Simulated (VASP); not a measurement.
# TlIn (R-3m) in VASP: notebook, part 2 of 4

VASP 6.6.1. The steps go on from the part before.

**4. Single point, PBEsol**

This run uses another cell than the first one, of 24.95 Å³/atom.

INCAR reads:

```
SYSTEM = TlIn
  PREC = Accurate
  ENCUT = 520
  EDIFF = 1E-7
  ISMEAR = 0
  SIGMA = 0.1
  LREAL = .False.
  LASPH = .True.
  NELM = 80
  ALGO = Fast
  ISIF = 2
  LWAVE = .False.
  LCHARG = .True.
  GGA = PS
  LELF = .True.
  LVHAR = .True.
  NBANDS = 20
```

KPOINTS reads:

```
regular mesh
0
Gamma
  15 15 15
  0 0 0
```

POSCAR reads:

```
TlIn
1.0
    1.6381511051      0.9457869815      5.3670648510
   -1.6381511051      0.9457869815      5.3670648510
    0.0000000000     -1.8915739630      5.3670648510
Tl In
1 1
Direct
    0.5000000000      0.5000000000      0.5000000000
    0.0000000000      0.0000000000      0.0000000000
```

Potentials or basis: VASP PAW PBE potentials, release 64 (Tl_d, In_d).

On the command line:

```bash
$ cat potpaw_PBE.64/Tl_d/POTCAR potpaw_PBE.64/In_d/POTCAR > POTCAR
$ mpirun -np 1 vasp_std > vasp.out
```

OUTCAR:

```text
SYSTEM = TlIn
   PREC = Accurate
   ENCUT = 520
   EDIFF = 1E-7
   ISMEAR = 0
   LREAL = .False.
   LASPH = .True.
   NELM = 80
   ISIF = 2
   GGA = PS

 ion  position               nearest neighbor table
   1  0.500  0.500  0.500-   2 3.28   2 3.28   2 3.28   2 3.28   2 3.28   2 3.28
   2  0.000  0.000  0.000-   1 3.28   1 3.28   1 3.28   1 3.28   1 3.28   1 3.28

  LATTYP: Found a trigonal (rhomboedric) cell.
 ALAT       =     5.6906447062
 COS(alpha) =     0.8342647182

  Lattice vectors:

 A1 = (   1.6381511051,   0.9457869815,   5.3670648510)
 A2 = (  -1.6381511051,   0.9457869815,   5.3670648510)
 A3 = (   0.0000000000,  -1.8915739630,   5.3670648510)

Analysis of symmetry for initial positions (statically):
=====================================================================
 Subroutine PRICEL returns:
 Original cell was already a primitive cell.

 Routine SETGRP: Setting up the symmetry group for a
 trigonal (rhombohedral) supercell.

 Subroutine GETGRP returns: Found 12 space group operations
 (whereof 12 operations were pure point group operations)
 out of a pool of 12 trial point group operations.

The static configuration has the point symmetry D_3d.

Analysis of symmetry for dynamics (positions and initial velocities):
=====================================================================
 Subroutine PRICEL returns:
 Original cell was already a primitive cell.

 Routine SETGRP: Setting up the symmetry group for a
 trigonal (rhombohedral) supercell.

 Subroutine GETGRP returns: Found 12 space group operations
 (whereof 12 operations were pure point group operations)
 out of a pool of 12 trial point group operations.

The dynamic configuration has the point symmetry D_3d.

 Subroutine INISYM returns: Found 12 space group operations
 (whereof 12 operations are pure point group operations),
 and found     1 'primitive' translations

----------------------------------------------------------------------------------------

                                     Primitive cell

  volume of cell :      49.8925

  direct lattice vectors                    reciprocal lattice vectors
     1.638151105  0.945786981  5.367064851     0.305222149  0.176220090  0.062107193
    -1.638151105  0.945786981  5.367064851    -0.305222149  0.176220090  0.062107193
     0.000000000 -1.891573963  5.367064851     0.000000000 -0.352440179  0.062107193

  length of vectors
     5.690644706  5.690644706  5.690644706     0.357870624  0.357870624  0.357870624

  position of ions in fractional coordinates (direct lattice)
     0.500000000  0.500000000  0.500000000
     0.000000000  0.000000000  0.000000000

  ion indices of the primitive-cell ions
   primitive index   ion index
                 1           1
                 2           2

----------------------------------------------------------------------------------------

 KPOINTS: regular mesh

Automatic generation of k-mesh.
 Grid dimensions read from file:
 generate k-points for:   15   15   15

 Generating k-lattice:

  Cartesian coordinates                     Fractional coordinates (reciprocal lattice)
     0.020348143  0.011748006  0.004140480     0.066666667  0.000000000  0.000000000
    -0.020348143  0.011748006  0.004140480     0.000000000  0.066666667  0.000000000
     0.000000000 -0.023496012  0.004140480     0.000000000  0.000000000  0.066666667

  Length of vectors
     0.023858042  0.023858042  0.023858042

  Shift w.r.t. Gamma in fractional coordinates (k-lattice)
     0.000000000  0.000000000  0.000000000

 Subroutine IBZKPT returns following result:
 ===========================================

 Found    344 irreducible k-points:

 Following reciprocal coordinates:
            Coordinates               Weight
  0.000000  0.000000  0.000000      1.000000
  0.066667 -0.000000 -0.000000      6.000000
  0.133333  0.000000  0.000000      6.000000
  0.200000  0.000000 -0.000000      6.000000
  0.266667  0.000000  0.000000      6.000000
  0.333333  0.000000  0.000000      6.000000
[... 16 lines left out ...]
  0.133333  0.133333  0.000000      6.000000
  0.200000  0.133333  0.000000     12.000000
 [... further k-points ...]
   k-points           NKPTS =    344   k-points in BZ     NKDIM =    344   number of bands    NBANDS=     20
   number of dos      NEDOS =    301   number of ions     NIONS =      2
   total plane-waves  NPLWV =  74088
   dimension x,y,z NGX =    42 NGY =   42 NGZ =   42
   dimension x,y,z NGXF=    84 NGYF=   84 NGZF=   84
   ions per type =               1   1
   NGX,Y,Z   is equivalent  to a cutoff of  12.27, 12.27, 12.27 a.u.
   NGXF,Y,Z  is equivalent  to a cutoff of  24.54, 24.54, 24.54 a.u.
 SYSTEM =  TlIn
   PREC   = accura    normal or accurate (medium, high low for compatibility)
   ISTART =      0    job   : 0-new  1-cont  2-samecut
   ICHARG =      2    charge: 1-file 2-atom 10-const
   ISPIN  =      1    spin polarized calculation?
   LNONCOLLINEAR =      F non collinear calculations
   LSORBIT =      F    spin-orbit coupling
   LASPH  =      T    aspherical Exc in radial PAW
   ENCUT  =  520.0 eV  38.22 Ry    6.18 a.u.  10.58 10.58 10.58*2*pi/ulx,y,z
   NELM   =     80;   NELMIN=  2; NELMDL= -5     # of ELM steps
   EDIFF  = 0.1E-06   stopping-criterion for ELM
   LREAL  =      F    real-space projection
   EDIFFG = 0.1E-05   stopping-criterion for IOM
   NSW    =      0    number of steps for IOM
   IBRION =     -1    ionic relax: 0-MD 1-quasi-New 2-CG
   NFREE  =      0    steps in history (QN), initial steepest desc. (CG)
   ISIF   =      2    stress and relaxation
   ISYM   =      2    0-nonsym 1-usesym 2-fastsym
   POTIM  = 0.5000    time-step for ionic-motion
   TEBEG  =    0.0;   TEEND  =   0.0 temperature during run
   PSTRESS=    0.0 pullay stress
   NELECT =      26.0000    total number of electrons
   NUPDOWN=      -1.0000    fix difference up-down
   EMIN   =  10.00;   EMAX   =-10.00  energy-range for DOS
   EFERMI =   0.00;   METHOD = LEGACY
   ISMEAR =     0;   SIGMA  =   0.10  broadening in eV -4-tet -1-fermi 0-gaus
   EFERMI_NEDOS =   21; number of points for ismear=-14 and -15
   IALGO  =     68    algorithm
   IMIX   =      4    mixing-type and parameters
     AMIX     =   0.40;   BMIX     =  1.00
     AMIX_MAG =   1.60;   BMIX_MAG =  1.00
  volume/ion in A,a.u.               =      24.95       168.35
  Fermi-wavevector in a.u.,A,eV,Ry     =   1.317410  2.489543 23.613836  1.735568
  Thomas-Fermi vector in A             =   2.447453
   LORBIT       =      0    0 simple, 1 ext, 2 COOP (PROOUT), +10 PAW based schemes
   GGA     = PS    functional components
   LHFCALC =     F    Hartree Fock is set to
   AEXX    =    0.0000 exact exchange contribution
   IVDW    =     0    specifies the selected vdW correction
   LEPSILON=     F    determine dielectric tensor
   LRPA    =     F    only Hartree local field effects (RPA)
 non-spin polarized calculation
 RMM-DIIS sequential band-by-band and
 Gauss-broadening in eV      SIGMA  =   0.10
  energy-cutoff  :      520.00
  volume of cell :       49.89
 maximum number of plane-waves:      1360
   NGX = 21   NGY = 21   NGZ = 21

 number of electron      25.9999997 magnetization

 Free energy of the ion-electron system (eV)
  ---------------------------------------------------
  ext. energy  EPLUGINS =         0.00000000
  ---------------------------------------------------
  free energy    TOTEN  =        -5.53812739 eV

  energy without entropy =       -5.53519466  energy(sigma->0) =       -5.53666102

 E-fermi :   7.9168     XC(G=0): -10.8511

 val. band max:        7.8848400774   @ k =   0.4000   0.3333   0.0000
 cond. band min:       7.9193263277   @ k =   0.4667   0.4667   0.1333
 fundamental gap:      0.0344862503
 Fermi energy:         7.9167716260

 k-point     1 :       0.0000    0.0000    0.0000
  band No.  band energies     occupation
      1      -6.7613      2.00000
      2      -6.6538      2.00000
      3      -6.6538      2.00000
      4      -6.4744      2.00000
      5      -6.4744      2.00000
      6      -4.0082      2.00000
[... 12 lines left out ...]
     19      19.2162      0.00000
     20      19.3097      0.00000
[... 507 lines left out ...]
 k-point    24 :       0.2000    0.1333    0.0000
  band No.  band energies     occupation
      1      -6.7138      2.00000
      2      -6.6652      2.00000
      3      -6.5581      2.00000
      4      -6.5342      2.00000
      5      -6.4880      2.00000
      6      -3.8895      2.00000
[... 12 lines left out ...]
     19      18.7460      0.00000
     20      19.8820      0.00000

 [... further k-points ...]

------------------------ aborting loop because EDIFF is reached ----------------------------------------

  FORCE on cell =-STRESS in cart. coord.  units (eV):
  Direction    XX          YY          ZZ          XY          YZ          ZX
  --------------------------------------------------------------------------------------
  -------------------------------------------------------------------------------------
  Total        1.2361993      1.2361993      1.2308842     -0.0000000      0.0000000     -0.0000000
  in kB       39.6975490     39.6975490     39.5268677     -0.0000000      0.0000000     -0.0000000
  external PRESSURE =      39.6406553 kB  Pullay stress =       0.0000000 kB

 VOLUME and BASIS-vectors are now :
 -----------------------------------------------------------------------------
  energy-cutoff  :      520.00
  volume of cell :       49.89
      direct lattice vectors                 reciprocal lattice vectors
     1.638151105  0.945786981  5.367064851     0.305222149  0.176220090  0.062107193
    -1.638151105  0.945786981  5.367064851    -0.305222149  0.176220090  0.062107193
     0.000000000 -1.891573963  5.367064851     0.000000000 -0.352440179  0.062107193

 POSITION                                       TOTAL-FORCE (eV/Angst)
 -----------------------------------------------------------------------------------
      0.00000      0.00000      8.05060         0.000000     -0.000000      0.000000
      0.00000      0.00000      0.00000         0.000000      0.000000      0.000000
 -----------------------------------------------------------------------------------
    total drift:                                0.000000      0.000000     -0.000000

  FREE ENERGIE OF THE ION-ELECTRON SYSTEM (eV)
  ---------------------------------------------------
  free  energy   TOTEN  =        -5.5381273902 eV

  energy  without entropy=       -5.5351946571  energy(sigma->0) =       -5.53666102
```

OSZICAR:

```text
N       E                     dE             d eps       ncg     rms          rms(c)
DAV:   1     0.190406037877E+03    0.19041E+03   -0.13171E+04 13900   0.158E+03
DAV:   2     0.393439937382E+01   -0.18647E+03   -0.18119E+03 13956   0.369E+02
DAV:   3    -0.539088358502E+01   -0.93253E+01   -0.92419E+01 16324   0.873E+01
DAV:   4    -0.562695512830E+01   -0.23607E+00   -0.23595E+00 15684   0.128E+01
DAV:   5    -0.563885931633E+01   -0.11904E-01   -0.11904E-01 18932   0.287E+00    0.426E+00
RMM:   6    -0.555446274355E+01    0.84397E-01   -0.12971E-01 15534   0.361E+00    0.265E+00
RMM:   7    -0.553947626259E+01    0.14986E-01   -0.72469E-02 15301   0.239E+00    0.833E-01
RMM:   8    -0.553799471054E+01    0.14816E-02   -0.78583E-03 16345   0.107E+00    0.981E-02
RMM:   9    -0.553808741295E+01   -0.92702E-04   -0.15468E-03 20298   0.363E-01    0.775E-02
RMM:  10    -0.553811748617E+01   -0.30073E-04   -0.36381E-04 20658   0.210E-01    0.578E-02
RMM:  11    -0.553813383802E+01   -0.16352E-04   -0.16023E-04 17242   0.114E-01    0.329E-02
RMM:  12    -0.553812486574E+01    0.89723E-05   -0.66402E-05 17309   0.983E-02    0.570E-03
RMM:  13    -0.553812697092E+01   -0.21052E-05   -0.26151E-05 22248   0.409E-02    0.335E-03
RMM:  14    -0.553812738881E+01   -0.41789E-06   -0.38259E-06 21563   0.137E-02    0.554E-03
RMM:  15    -0.553812739017E+01   -0.13561E-08   -0.70567E-07 14306   0.657E-03
   1 F= -.55381274E+01 E0= -.55366610E+01  d E =-.293273E-02
```

stdout:

```text
POSCAR found type information on POSCAR TlIn
 POSCAR found :  2 types and       2 ions
 scaLAPACK will be used
 -----------------------------------------------------------------------------
|                                                                             |
|                                                                             |
[... 18 lines left out ...]
WARNING in EDDRMM: call to ZHEGV failed, returncode =   8  4     20
WARNING in EDDRMM: call to ZHEGV failed, returncode =   8  4     19
WARNING in EDDRMM: call to ZHEGV failed, returncode =   8  4     19
WARNING in EDDRMM: call to ZHEGV failed, returncode =   6  3     20
WARNING in EDDRMM: call to ZHEGV failed, returncode =   6  3     19
WARNING in EDDRMM: call to ZHEGV failed, returncode =   6  3     19
WARNING in EDDRMM: call to ZHEGV failed, returncode =   8  4     18
WARNING in EDDRMM: call to ZHEGV failed, returncode =   6  3     16
```

Wall time 15 min (1 thread of Oxide Virtual Turin-like, shared host); peak memory 0.49 GiB.

Results:

* Free energy: -5.5381 eV
* Pressure: 4.0 GPa
* Band gap on the k mesh: zero (bands 13 and 14 overlap by 5.72 eV)

Levels at points of the mesh, in eV from the Fermi level:
```tsv
k point	band 11	band 12	band 13	band 14	band 15	band 16
(0.00, 0.00, 0.00)	-10.55	-4.78	-3.59	8.94	8.94	10.68
```

Caveat: the cell stands under pressure; the PAW data sets were made with another functional, which shifts forces and pressure a little; spin-orbit coupling is left out, which moves the levels of the heavy elements.

[end of part 2 of 4]

The gap in the log of VASP goes by the Fermi energy; the results here count the filled bands.